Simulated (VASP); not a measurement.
# MnGa (P-6m2) in VASP: single point with PBEsol

Aim: the single point of MnGa with PBEsol.

Everything below comes from runs of VASP 6.6.1. Logs are shortened: lines on timing, memory, paths and dates and some standing lists are left out, and cuts for length are marked.

## 1. Starting point

It takes space group P-6m2 (No. 187, hexagonal). Conventional cell: a = 2.747 Å, b = 2.747 Å, c = 4.119 Å, α = 90.00°, β = 90.00°, γ = 120.00°. Around Mn (site symmetry -6m2) lie 6 Ga at 2.60 Å and 6 Mn at 2.75 Å. Ga (site symmetry -6m2) is surrounded by 6 Mn at 2.60 Å and 6 Ga at 2.75 Å.

The cell comes from a database or a generator and needn't be the stable form of this composition.

## 2. Single point, PBEsol, collinear spin, typed start

INCAR reads:

```
SYSTEM = MnGa
PREC = Accurate ; ENCUT = 520
EDIFF = 1E-6 ; ISMEAR = 0
SIGMA = 0.1 ; LREAL = .False.
LASPH = .True. ; NELM = 150
ALGO = Fast ; ISIF = 2
LWAVE = .False. ; LCHARG = .True.
ISPIN = 2 ; MAGMOM = 4 0
LORBIT = 11 ; LMAXMIX = 4
GGA = PS ; LELF = .True.
LVHAR = .True. ; NBANDS = 24
```

KPOINTS reads:

```
regular mesh
0
Gamma
  9 9 4
  0 0 0
```

POSCAR reads:

```
MnGa
1.0
    2.7474042958      0.0000000000      0.0000000000
   -1.3737021479      2.3793219146      0.0000000000
    0.0000000000      0.0000000000      4.1188380000
Mn Ga
1 1
Direct
    0.0000000000      0.0000000000      0.0000000000
    0.3333333300      0.6666666700      0.5000000000
```

Potentials or basis: VASP PAW PBE potentials, release 64 (Mn_pv, Ga_d).

Launch:

```bash
$ cat potpaw_PBE.64/Mn_pv/POTCAR potpaw_PBE.64/Ga_d/POTCAR > POTCAR
$ mpirun -np 1 vasp_std > vasp.out
```

OUTCAR:

```text
SYSTEM = MnGa
   PREC = Accurate
   ENCUT = 520
   EDIFF = 1E-6
   ISMEAR = 0
   LREAL = .False.
   LASPH = .True.
   NELM = 150
   ISIF = 2
   ISPIN = 2
   LORBIT = 11
   GGA = PS

 ion  position               nearest neighbor table
   1  0.000  0.000  0.000-   2 2.60   2 2.60   2 2.60   2 2.60   2 2.60   2 2.60
   2  0.333  0.667  0.500-   1 2.60   1 2.60   1 2.60   1 2.60   1 2.60   1 2.60

  LATTYP: Found a hexagonal cell.
 ALAT       =     2.7474042958
 C/A-ratio  =     1.4991743320

  Lattice vectors:

 A1 = (   2.7474042958,   0.0000000000,   0.0000000000)
 A2 = (  -1.3737021479,   2.3793219146,   0.0000000000)
 A3 = (   0.0000000000,   0.0000000000,   4.1188380000)

Analysis of symmetry for initial positions (statically):
=====================================================================
 Subroutine PRICEL returns:
 Original cell was already a primitive cell.

 Routine SETGRP: Setting up the symmetry group for a
 hexagonal supercell.

 Subroutine GETGRP returns: Found 12 space group operations
 (whereof 12 operations were pure point group operations)
 out of a pool of 24 trial point group operations.

The static configuration has the point symmetry D_3h.

Analysis of symmetry for dynamics (positions and initial velocities):
=====================================================================
 Subroutine PRICEL returns:
 Original cell was already a primitive cell.

 Routine SETGRP: Setting up the symmetry group for a
 hexagonal supercell.

 Subroutine GETGRP returns: Found 12 space group operations
 (whereof 12 operations were pure point group operations)
 out of a pool of 24 trial point group operations.

The dynamic configuration has the point symmetry D_3h.

Analysis of structural, dynamic, and magnetic symmetry:
=====================================================================
 Subroutine PRICEL returns:
 Original cell was already a primitive cell.

 Routine SETGRP: Setting up the symmetry group for a
 hexagonal supercell.

 Subroutine GETGRP returns: Found 12 space group operations
 (whereof 12 operations were pure point group operations)
 out of a pool of 24 trial point group operations.

The overall configuration has the point symmetry D_3h.

 Subroutine INISYM returns: Found 12 space group operations
 (whereof 12 operations are pure point group operations),
 and found     1 'primitive' translations

----------------------------------------------------------------------------------------

                                     Primitive cell

  volume of cell :      26.9247

  direct lattice vectors                    reciprocal lattice vectors
[... 109 lines left out ...]
  Fermi-wavevector in a.u.,A,eV,Ry     =   1.618139  3.057839 35.625132  2.618373
  Thomas-Fermi vector in A             =   2.712450
   LORBIT       =     11    0 simple, 1 ext, 2 COOP (PROOUT), +10 PAW based schemes
   GGA     = PS    functional components
   LHFCALC =     F    Hartree Fock is set to
   AEXX    =    0.0000 exact exchange contribution
   IVDW    =     0    specifies the selected vdW correction
   LEPSILON=     F    determine dielectric tensor
   LRPA    =     F    only Hartree local field effects (RPA)
 spin polarized calculation
 RMM-DIIS sequential band-by-band and
 Gauss-broadening in eV      SIGMA  =   0.10
  energy-cutoff  :      520.00
  volume of cell :       26.92
 maximum number of plane-waves:       740
   NGX = 11   NGY = 11   NGZ = 15

 number of electron      25.9999997 magnetization       1.8921597

 Free energy of the ion-electron system (eV)
  ---------------------------------------------------
  ext. energy  EPLUGINS =         0.00000000
  ---------------------------------------------------
  free energy    TOTEN  =       -13.10327417 eV

  energy without entropy =      -13.09276104  energy(sigma->0) =      -13.09801761

 E-fermi :   8.1472     XC(G=0): -12.8827

 val. band max:        8.1457378219   @ k =   0.2222   0.1111   0.2500
 cond. band min:       8.1553625411   @ k =   0.2222   0.2222   0.0000
 fundamental gap:      0.0096247191
 Fermi energy:         8.1472413978

 spin component 1

 k-point     1 :       0.0000    0.0000    0.0000
  band No.  band energies     occupation
      1     -40.5635      1.00000
      2     -40.3390      1.00000
      3     -40.3390      1.00000
      4      -6.7011      1.00000
      5      -6.6603      1.00000
      6      -6.6603      1.00000
[... 637 lines left out ...]
     23      32.8115      0.00000
     24      33.6866      0.00000

 [... further k-points ...]

 spin component 2

 k-point     1 :       0.0000    0.0000    0.0000
  band No.  band energies     occupation
      1     -38.3225      1.00000
      2     -38.2468      1.00000
      3     -38.2468      1.00000
      4      -6.7374      1.00000
      5      -6.6836      1.00000
      6      -6.6836      1.00000
[... 637 lines left out ...]
     23      32.7681      0.00000
     24      33.4785      0.00000

 [... further k-points ...]
[... 5 lines left out ...]
  --------------------------------------------------------------------------------------
  -------------------------------------------------------------------------------------
  Total       -1.1120887     -1.1120887     -1.6066765      0.0000000     -0.0000000      0.0000000
  in kB      -66.1758477    -66.1758477    -95.6067448      0.0000000     -0.0000000      0.0000000
  external PRESSURE =     -75.9861467 kB  Pullay stress =       0.0000000 kB

 VOLUME and BASIS-vectors are now :
 -----------------------------------------------------------------------------
  energy-cutoff  :      520.00
  volume of cell :       26.92
      direct lattice vectors                 reciprocal lattice vectors
     2.747404296  0.000000000  0.000000000     0.363979922  0.210143906  0.000000000
    -1.373702148  2.379321915  0.000000000     0.000000000  0.420287811  0.000000000
     0.000000000  0.000000000  4.118838000     0.000000000  0.000000000  0.242786922

 POSITION                                       TOTAL-FORCE (eV/Angst)
 -----------------------------------------------------------------------------------
      0.00000      0.00000      0.00000         0.000000      0.000000      0.000000
     -0.00000      1.58621      2.05942        -0.000000      0.000000      0.000000
 -----------------------------------------------------------------------------------
    total drift:                                0.000002     -0.000001     -0.000000

  FREE ENERGIE OF THE ION-ELECTRON SYSTEM (eV)
  ---------------------------------------------------
  free  energy   TOTEN  =       -13.1032741731 eV

  energy  without entropy=      -13.0927610413  energy(sigma->0) =      -13.09801761

 total charge

# of ion       s       p       d       tot
------------------------------------------
    1        0.306   6.283   5.097  11.685
    2        0.913   0.851  10.013  11.777
--------------------------------------------------
tot          1.219   7.133  15.110  23.462

 magnetization (x)

# of ion       s       p       d       tot
------------------------------------------
    1        0.003  -0.008   2.013   2.009
    2       -0.037  -0.073   0.003  -0.106
--------------------------------------------------
tot         -0.034  -0.080   2.017   1.903
```

Run time: 30 s. Hardware: 1 thread of Intel Xeon Platinum 8488C (Sapphire Rapids), shared host; peak memory 0.17 GiB.

What came out:

| Property | Result |
| --- | --- |
| Free energy | -13.1033 eV |
| Pressure | -7.6 GPa |
| Band gap on the k mesh | none (metal or under the smearing width) |
| Net moment | 1.89 μB per cell |
| Site moments | Mn +2.01; Ga -0.11 μB |
| Valence electrons inside the program's atomic spheres | Mn 11.69; Ga 11.78 |

Stress tensor (GPa, compression positive):
```
-6.62  0.00  0.00
 0.00 -6.62  0.00
 0.00  0.00 -9.56
```

Caveat: the k mesh is coarse (spacing up to 0.38 Å⁻¹), so the values aren't converged; the PAW data sets were made with another functional, which shifts forces and pressure a little.
